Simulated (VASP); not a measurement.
# Nb3Sb: structure and properties in VASP, part 3 of 6

Wanted: the relaxed cell of Nb3Sb and its properties. The start is a cell from a database of measured crystal structures.

VASP 6.6.1, plane waves and PAW; the level of theory is named at each step.

So far. Step 4 (Second relaxation): It ends with forces that vanish by symmetry and a pressure of 0.01 GPa. Step 5 (Density, ELF and potential (PBEsol + D3(BJ))): In this run the pressure is -0.01 GPa, small enough to go on. The relaxed cell has a = 5.171 Å (conventional setting).

**6. Bands along the symmetry lines (PBEsol + D3(BJ))**

Level of this step: PBEsol with D3(BJ); plane waves and PAW (Nb_sv, Sb) (VASP).

The mesh alone shows little of the dispersion and can miss band extrema, so KPOINTS_OPT adds a path through the symmetry points after the self-consistent cycle.

File INCAR:

```
SYSTEM = Nb3Sb
PREC = Accurate
ENCUT = 400
EDIFF = 1E-06
NELM = 100
ISMEAR = 1
SIGMA = 0.2
LREAL = .FALSE.
ALGO = Normal
GGA = PS
IVDW = 12
NBANDS = 66
LASPH = .TRUE.
LORBIT = 11
LWAVE = .FALSE.
LCHARG = .FALSE.
KPAR = 4
```

File POSCAR:

```
Nb3Sb
1.0
    5.1714333228      0.0000000000      0.0000000000
    0.0000000000      5.1714333228      0.0000000000
    0.0000000000      0.0000000000      5.1714333228
Nb Sb
6 2
Direct
    0.2500000000      0.0000000000      0.5000000000
    0.5000000000      0.7500000000      0.0000000000
    0.7500000000      0.0000000000      0.5000000000
    0.5000000000      0.2500000000      0.0000000000
    0.0000000000      0.5000000000      0.7500000000
    0.0000000000      0.5000000000      0.2500000000
    0.0000000000      0.0000000000      0.0000000000
    0.5000000000      0.5000000000      0.5000000000
```

File KPOINTS:

```
Automatic mesh
0
Gamma
5 5 5
0 0 0
```

File KPOINTS_OPT:

```
Line mode
12
Line-mode
Reciprocal
  0.00000000   0.00000000   0.00000000 GAMMA
  0.00000000   0.50000000   0.00000000 X

  0.00000000   0.50000000   0.00000000 X
  0.50000000   0.50000000   0.00000000 M

  0.50000000   0.50000000   0.00000000 M
  0.00000000   0.00000000   0.00000000 GAMMA

  0.00000000   0.00000000   0.00000000 GAMMA
  0.50000000   0.50000000   0.50000000 R

  0.50000000   0.50000000   0.50000000 R
  0.00000000   0.50000000   0.00000000 X

  0.50000000   0.50000000   0.00000000 M
  0.50000000   0.50000000   0.50000000 R
```

PAW data sets: Nb_sv and Sb (PBE family, release 64).

Run with:

```
$ mpirun -np 4 vasp_std
```

Output:

```text
[... set-up lines as in an earlier step ...]
 entering main loop
       N       E                     dE             d eps       ncg     rms          rms(c)
DAV:   1     0.916222221752E+03    0.91622E+03   -0.39323E+04  1352   0.112E+03
DAV:   2    -0.246145156870E+01   -0.91868E+03   -0.88550E+03  1648   0.474E+02
DAV:   3    -0.741574407435E+02   -0.71696E+02   -0.69837E+02  2104   0.965E+01
DAV:   4    -0.797917091525E+02   -0.56343E+01   -0.55675E+01  2256   0.249E+01
DAV:   5    -0.801162809666E+02   -0.32457E+00   -0.32419E+00  2040   0.575E+00    0.211E+01
DAV:   6    -0.777301564664E+02    0.23861E+01   -0.43793E+00  1872   0.106E+01    0.799E+00
DAV:   7    -0.773725535763E+02    0.35760E+00   -0.16536E+00  2182   0.539E+00    0.249E+00
DAV:   8    -0.773615298962E+02    0.11024E-01   -0.12188E-01  1816   0.146E+00    0.795E-01
DAV:   9    -0.773618886935E+02   -0.35880E-03   -0.16211E-02  2044   0.643E-01    0.348E-01
DAV:  10    -0.773620076518E+02   -0.11896E-03   -0.25197E-03  1832   0.269E-01    0.732E-02
DAV:  11    -0.773620489529E+02   -0.41301E-04   -0.21609E-04  2280   0.864E-02    0.317E-02
DAV:  12    -0.773620428408E+02    0.61121E-05   -0.77847E-06  1936   0.111E-02    0.564E-03
DAV:  13    -0.773620426846E+02    0.15625E-06   -0.65613E-07   976   0.563E-03
   1 F= -.83663037E+02 E0= -.83666276E+02  d E =0.971735E-02
 Start KPOINTS_OPT (optional k-point list driver)
k-point batch [1-10\72]
       N       E                     dE             ncg
DAV:   1     0.246828592732E+04   -0.29113E+04     1360
DAV:   2    -0.695323381120E+04   -0.94215E+04     1650
DAV:   3    -0.769257722040E+04   -0.73934E+03     2112
DAV:   4    -0.775551340573E+04   -0.62936E+02     2264
DAV:   5    -0.775847025855E+04   -0.29569E+01     2056
DAV:   6    -0.775861623041E+04   -0.14597E+00     2248
DAV:   7    -0.775862485884E+04   -0.86284E-02     2064
DAV:   8    -0.775862554680E+04   -0.68797E-03     1968
DAV:   9    -0.775862559965E+04   -0.52848E-04     1616
DAV:  10    -0.775862560346E+04   -0.38090E-05     1448
DAV:  11    -0.775862560377E+04   -0.31341E-06     1048
[...]
k-point batch [71-72\72]
       N       E                     dE             ncg
DAV:   1     0.180213271212E+05   -0.40488E+04      264
DAV:   2     0.161231790077E+05   -0.18981E+04      338
DAV:   3     0.159856315401E+05   -0.13755E+03      390
DAV:   4     0.159666230359E+05   -0.19009E+02      432
DAV:   5     0.159660251403E+05   -0.59790E+00      400
DAV:   6     0.159659990774E+05   -0.26063E-01      432
DAV:   7     0.159659972623E+05   -0.18151E-02      424
DAV:   8     0.159659970923E+05   -0.16996E-03      392
DAV:   9     0.159659970754E+05   -0.16893E-04      296
DAV:  10     0.159659970736E+05   -0.18591E-05      200
DAV:  11     0.159659970733E+05   -0.23879E-06      224
```

Elapsed: 47 s, on 4 MPI ranks of Intel Xeon 6975P-C (Granite Rapids), shared host; peak memory 1.1 GiB; 3 min of CPU time.

Parts of OUTCAR (step 6):

```text
   k-points           NKPTS =     10   k-points in BZ     NKDIM =     10   number of bands    NBANDS=     66

   NELECT =      88.0000    total number of electrons

 E-fermi :  12.5758

 k-point     1 :       0.0000    0.0000    0.0000
  band No.  band energies     occupation
    ...
     40      11.6438      2.00000
     41      11.6438      2.00000
     42      11.6438      2.00000
     43      12.3304      2.07091
     44      12.3304      2.07091
     45      13.8220     -0.00000
     46      14.9532     -0.00000
     47      14.9532     -0.00000
     48      14.9532     -0.00000
     49      16.0174     -0.00000
    ...

 Edisp (eV)   -6.30099

  Total       0.00568     0.00568     0.00568    -0.00000     0.00000     0.00000
  in kB       0.06580     0.06580     0.06580    -0.00000     0.00000     0.00000
  external pressure =        0.07 kB  Pullay stress =        0.00 kB

 POSITION                                       TOTAL-FORCE (eV/Angst)
 -----------------------------------------------------------------------------------
      1.29286      0.00000      2.58572         0.000000      0.000000      0.000000
      2.58572      3.87857      0.00000        -0.000000      0.000000      0.000000
      3.87857      0.00000      2.58572        -0.000000     -0.000000     -0.000000
      2.58572      1.29286      0.00000        -0.000000     -0.000000     -0.000000
      0.00000      2.58572      3.87857         0.000000     -0.000000      0.000000
      0.00000      2.58572      1.29286        -0.000000      0.000000      0.000000
      0.00000      0.00000      0.00000         0.000000     -0.000000      0.000000
      2.58572      2.58572      2.58572         0.000000     -0.000000      0.000000
 -----------------------------------------------------------------------------------
    total drift:                                0.000000      0.000000     -0.000000

  FREE ENERGIE OF THE ION-ELECTRON SYSTEM (eV)
  ---------------------------------------------------
  free  energy   TOTEN  =       -83.6630373372 eV

  energy  without entropy=      -83.6727546870  energy(sigma->0) =      -83.66627645

[... 9 parts as in an earlier step ...]

[... 7 further parts left out ...]
```

Spin-orbit coupling is off here; with elements this heavy it splits and shifts levels by tenths of an eV or more.

Numbers from this step:

```yaml
bands: 66
pressure: 0.00658 GPa
```

Electronic bands along the path, in eV, zero at the Fermi level; # counts the bands kept:

```csv
point,#15,#16,#17,#18,#19,#20,#21,#22
Γ,-0.93,-0.93,-0.25,-0.25,1.25,2.38,2.38,2.38
0.45 of the way,-0.96,-0.96,-0.20,-0.20,1.53,2.10,2.15,2.15
X,-1.23,-1.23,-0.60,-0.60,1.46,1.46,2.09,2.09
0.55 of the way,-0.68,-0.62,-0.46,-0.45,0.95,1.12,1.32,1.38
M,-0.25,-0.08,-0.08,0.24,0.45,0.45,0.45,0.50
0.55 of the way,-0.85,-0.84,-0.38,-0.14,1.10,1.72,1.97,2.39
Γ,-0.93,-0.93,-0.25,-0.25,1.25,2.38,2.38,2.38
0.55 of the way,-1.17,-0.56,-0.51,-0.51,0.59,0.59,1.64,1.64
R,-0.36,-0.36,-0.10,-0.10,-0.10,-0.10,-0.10,-0.10
0.45 of the way,-0.63,-0.63,-0.34,-0.34,0.34,0.34,0.90,0.90
X,-1.23,-1.23,-0.60,-0.60,1.46,1.46,2.09,2.09
jump to M,-0.25,-0.08,-0.08,0.24,0.45,0.45,0.45,0.50
0.45 of the way,-0.33,-0.21,-0.18,-0.18,0.00,0.36,0.36,0.60
R,-0.36,-0.36,-0.10,-0.10,-0.10,-0.10,-0.10,-0.10
```

Of the projections kept (Nb, Sb), the largest for each band there; the rest of the weight can lie on other orbitals:

```csv
point,#15,#16,#17,#18,#19,#20,#21,#22
Γ,Nb 0.97,Nb 0.97,Nb 0.99,Nb 0.99,Nb 0.52,Nb 1.00,Nb 1.00,Nb 1.00
X,Nb 0.98,Nb 0.98,Nb 0.96,Nb 0.96,Nb 0.97,Nb 0.97,Nb 0.98,Nb 0.98
M,Nb 0.94,Nb 1.00,Nb 1.00,Nb 0.96,Nb 0.88,Nb 0.97,Nb 0.97,Nb 0.97
Γ,Nb 0.97,Nb 0.97,Nb 0.99,Nb 0.99,Nb 0.52,Nb 1.00,Nb 1.00,Nb 1.00
R,Nb 0.96,Nb 0.96,Nb 0.95,Nb 0.95,Nb 0.95,Nb 0.95,Nb 0.95,Nb 0.95
X,Nb 0.98,Nb 0.98,Nb 0.96,Nb 0.96,Nb 0.97,Nb 0.97,Nb 0.98,Nb 0.98
```

There is no gap at this level.

**7. Density of states (PBEsol + D3(BJ))**

A density of states needs more k-points than a total energy; ISMEAR = -5 takes tetrahedra, and LORBIT projects the states on the PAW spheres. The mesh is finer than in the run before.

Changes to INCAR since step 6:

```diff
@@ -5,3 +5,3 @@
 NELM = 100
-ISMEAR = 1
+ISMEAR = -5
 SIGMA = 0.2
@@ -17 +17,2 @@
 KPAR = 4
+NEDOS = 2001
```

POSCAR is that of step 6.

File KPOINTS:

```
Automatic mesh
0
Gamma
7 7 7
0 0 0
```

Run with:

```
$ mpirun -np 4 vasp_std
```

Output:

```text
[... set-up lines as in an earlier step ...]
 entering main loop
       N       E                     dE             d eps       ncg     rms          rms(c)
DAV:   1     0.925476081280E+03    0.92548E+03   -0.39483E+04  2688   0.112E+03
DAV:   2    -0.829116600640E+00   -0.92631E+03   -0.89308E+03  3244   0.477E+02
DAV:   3    -0.744409061361E+02   -0.73612E+02   -0.71588E+02  4272   0.969E+01
DAV:   4    -0.797618840403E+02   -0.53210E+01   -0.52541E+01  4416   0.245E+01
DAV:   5    -0.801384595759E+02   -0.37658E+00   -0.37600E+00  4136   0.621E+00    0.211E+01
DAV:   6    -0.777509794302E+02    0.23875E+01   -0.44563E+00  3760   0.106E+01    0.797E+00
DAV:   7    -0.773963866882E+02    0.35459E+00   -0.16387E+00  4326   0.535E+00    0.251E+00
DAV:   8    -0.773862625408E+02    0.10124E-01   -0.12800E-01  3622   0.146E+00    0.765E-01
DAV:   9    -0.773865060325E+02   -0.24349E-03   -0.16634E-02  4044   0.651E-01    0.351E-01
DAV:  10    -0.773866507931E+02   -0.14476E-03   -0.30124E-03  3580   0.294E-01    0.535E-02
DAV:  11    -0.773866706436E+02   -0.19850E-04   -0.24110E-04  4296   0.908E-02    0.319E-02
DAV:  12    -0.773866660666E+02    0.45769E-05   -0.14512E-05  3920   0.153E-02    0.490E-03
DAV:  13    -0.773866657129E+02    0.35374E-06   -0.85155E-07  2056   0.556E-03
   1 F= -.83687660E+02 E0= -.83687660E+02  d E =0.000000E+00
 -----------------------------------------------------------------------------
|                                                                             |
|           W    W    AA    RRRRR   N    N  II  N    N   GGGG   !!!           |
|           W    W   A  A   R    R  NN   N  II  NN   N  G    G  !!!           |
|           W    W  A    A  R    R  N N  N  II  N N  N  G       !!!           |
|           W WW W  AAAAAA  RRRRR   N  N N  II  N  N N  G  GGG   !            |
|           WW  WW  A    A  R   R   N   NN  II  N   NN  G    G                |
|           W    W  A    A  R    R  N    N  II  N    N   GGGG   !!!           |
|                                                                             |
|     Tetrahedron method does not include variations of the Fermi             |
|     occupations, so forces and stress will be inaccurate. We suggest        |
|     using a different smearing scheme ISMEAR = 1 or 2 for metals in         |
|     relaxations.                                                            |
|                                                                             |
 -----------------------------------------------------------------------------
```

Run time: 15 s. Hardware: 4 MPI ranks; peak memory 1 GiB; 58 s of CPU time.

From OUTCAR (step 7):

```text
   k-points           NKPTS =     20   k-points in BZ     NKDIM =     20   number of bands    NBANDS=     66

   NELECT =      88.0000    total number of electrons

 E-fermi :  12.5339

 k-point     1 :       0.0000    0.0000    0.0000
  band No.  band energies     occupation
    ...
     40      11.6459      2.00000
     41      11.6459      2.00000
     42      11.6459      2.00000
     43      12.3278      2.00000
     44      12.3278      2.00000
     45      13.8229      0.00000
     46      14.9519      0.00000
     47      14.9519      0.00000
     48      14.9519      0.00000
     49      16.0161      0.00000
    ...

 Edisp (eV)   -6.30099

  Total      -0.14728    -0.14728    -0.14728     0.00000     0.00000    -0.00000
  in kB      -1.70621    -1.70621    -1.70621     0.00000     0.00000    -0.00000
  external pressure =       -1.71 kB  Pullay stress =        0.00 kB

 POSITION                                       TOTAL-FORCE (eV/Angst)
 -----------------------------------------------------------------------------------
      1.29286      0.00000      2.58572         0.000000     -0.000000      0.000000
      2.58572      3.87857      0.00000         0.000000      0.000000     -0.000000
      3.87857      0.00000      2.58572        -0.000000      0.000000     -0.000000
      2.58572      1.29286      0.00000        -0.000000     -0.000000      0.000000
      0.00000      2.58572      3.87857        -0.000000      0.000000      0.000000
      0.00000      2.58572      1.29286         0.000000     -0.000000     -0.000000
      0.00000      0.00000      0.00000        -0.000000      0.000000      0.000000
      2.58572      2.58572      2.58572        -0.000000      0.000000      0.000000
 -----------------------------------------------------------------------------------
    total drift:                                0.000000      0.000000     -0.000000

  FREE ENERGIE OF THE ION-ELECTRON SYSTEM (eV)
  ---------------------------------------------------
  free  energy   TOTEN  =       -83.6876603655 eV

  energy  without entropy=      -83.6876603655  energy(sigma->0) =      -83.68766037

[... 7 parts as in an earlier step ...]

[... 9 further parts left out ...]
```

With tetrahedra the forces and stress of a metal are not exact derivatives of the energy.

Numbers from this step:

| Quantity | Value |
| --- | --- |
| irreducible k-points | 20 |
| free energy (TOTEN) | -83.6877 eV |
| Fermi energy | 12.53 eV |
| pressure | -0.1706 GPa |
| DOS at the Fermi level | 2.070 states/eV/cell |

The density of states has structure finer than the step of the table below, so its rows give means over 0.5 eV, whole bins alone (the curve runs from -12.0 to 2.42 eV). Peaks (eV: height): total -10.29: 16.1, -2.08: 13.9, -0.88: 15.4, -0.32: 13.7; Nb d -2.08: 7.99, -0.88: 8.13, -0.32: 7.61, 2.35: 5.97; Sb p -4.46: 1.94, -4.18: 1.99, -3.90: 2.12, -3.62: 2.02; Nb p -10.29: 0.421, -2.15: 0.394, -0.88: 0.516, -0.32: 0.553; Nb s -10.29: 0.157, -5.31: 1.26, -4.46: 0.438, -2.36: 0.357.

States under -12.0 eV and over 2.4 eV are left out. Density of states against energy, zero at the Fermi level; means over each step; values in states/eV/cell:

```csv
energy (eV),total,Nb d,Sb p,Nb p,Nb s,Sb s
-11.5,0.0259,1.4e-4,8.1e-6,9.6e-5,0.00199,0.0116
-11.0,0.885,0.0126,9.7e-4,0.0120,0.0519,0.414
-10.5,5.07,0.216,0.00263,0.129,0.101,2.60
-10.0,2.02,0.0933,3.6e-4,0.0647,0.0158,1.07
-9.5,0,0,0,0,0,0
-9.0,0,0,0,0,0,0
-8.5,0,0,0,0,0,0
-8.0,0,0,0,0,0,0
-7.5,0,0,0,0,0,0
-7.0,0,0,0,0,0,0
-6.5,0,0,0,0,0,0
-6.0,0.152,0.0162,0.0266,0.00249,0.0181,6.2e-4
-5.5,4.21,0.531,0.726,0.0889,0.486,0.0360
-5.0,3.41,0.447,0.620,0.0942,0.354,0.0176
-4.5,6.16,1.39,1.24,0.185,0.259,0.00159
-4.0,7.76,1.94,1.71,0.256,0.136,0.00288
-3.5,2.33,0.618,0.553,0.0703,0.0121,9.2e-4
-3.0,1.86,0.941,0.0332,0.0301,0.111,0.00193
-2.5,6.88,3.48,0.149,0.169,0.252,0.0101
-2.0,10.4,5.86,0.172,0.321,0.196,0.0155
-1.5,6.26,3.59,0.0865,0.165,0.129,0.00829
-1.0,8.39,4.48,0.146,0.273,0.0803,0.0184
-0.5,11.0,6.10,0.185,0.395,0.121,0.0273
0.0,4.25,2.61,0.0418,0.141,0.0254,0.00830
0.5,3.23,2.09,0.0514,0.0838,0.00903,0.00382
1.0,4.12,2.69,0.0870,0.0973,0.0217,0.00822
1.5,4.47,2.89,0.0811,0.113,0.0493,0.0448
2.0,6.56,4.33,0.130,0.142,0.0900,0.102
```

The finer mesh and the other smearing move the Fermi level by -0.04 eV from the 5×5×5 run, a small shift, which tests the Fermi level alone. Of the states within 0.3 eV of the Fermi level, the largest shares in the PAW spheres are Nb d 61 %. The rest lies in smaller channels or between the spheres.

(Continued in part 4 of 6.)

[Lines on the potential files, build, host, timing and source positions are cut from VASP's logs without a mark.]

[Logs are printed without paths, hosts, clocks, repeated set-up lines and the standing remarks that a program may print on its own settings, such as how far it seeks lower states.]

[Hosts, paths, dates, database ids (printed as entryN), source tags and the programs' standing remarks are cut or masked in the printed files.]

[A measured line is paired with the nearest computed mode of its activity, which favours agreement.]

[In band tables of VASP the shares of atoms and orbitals are scaled to a sum of 1 inside the atoms' spheres.]
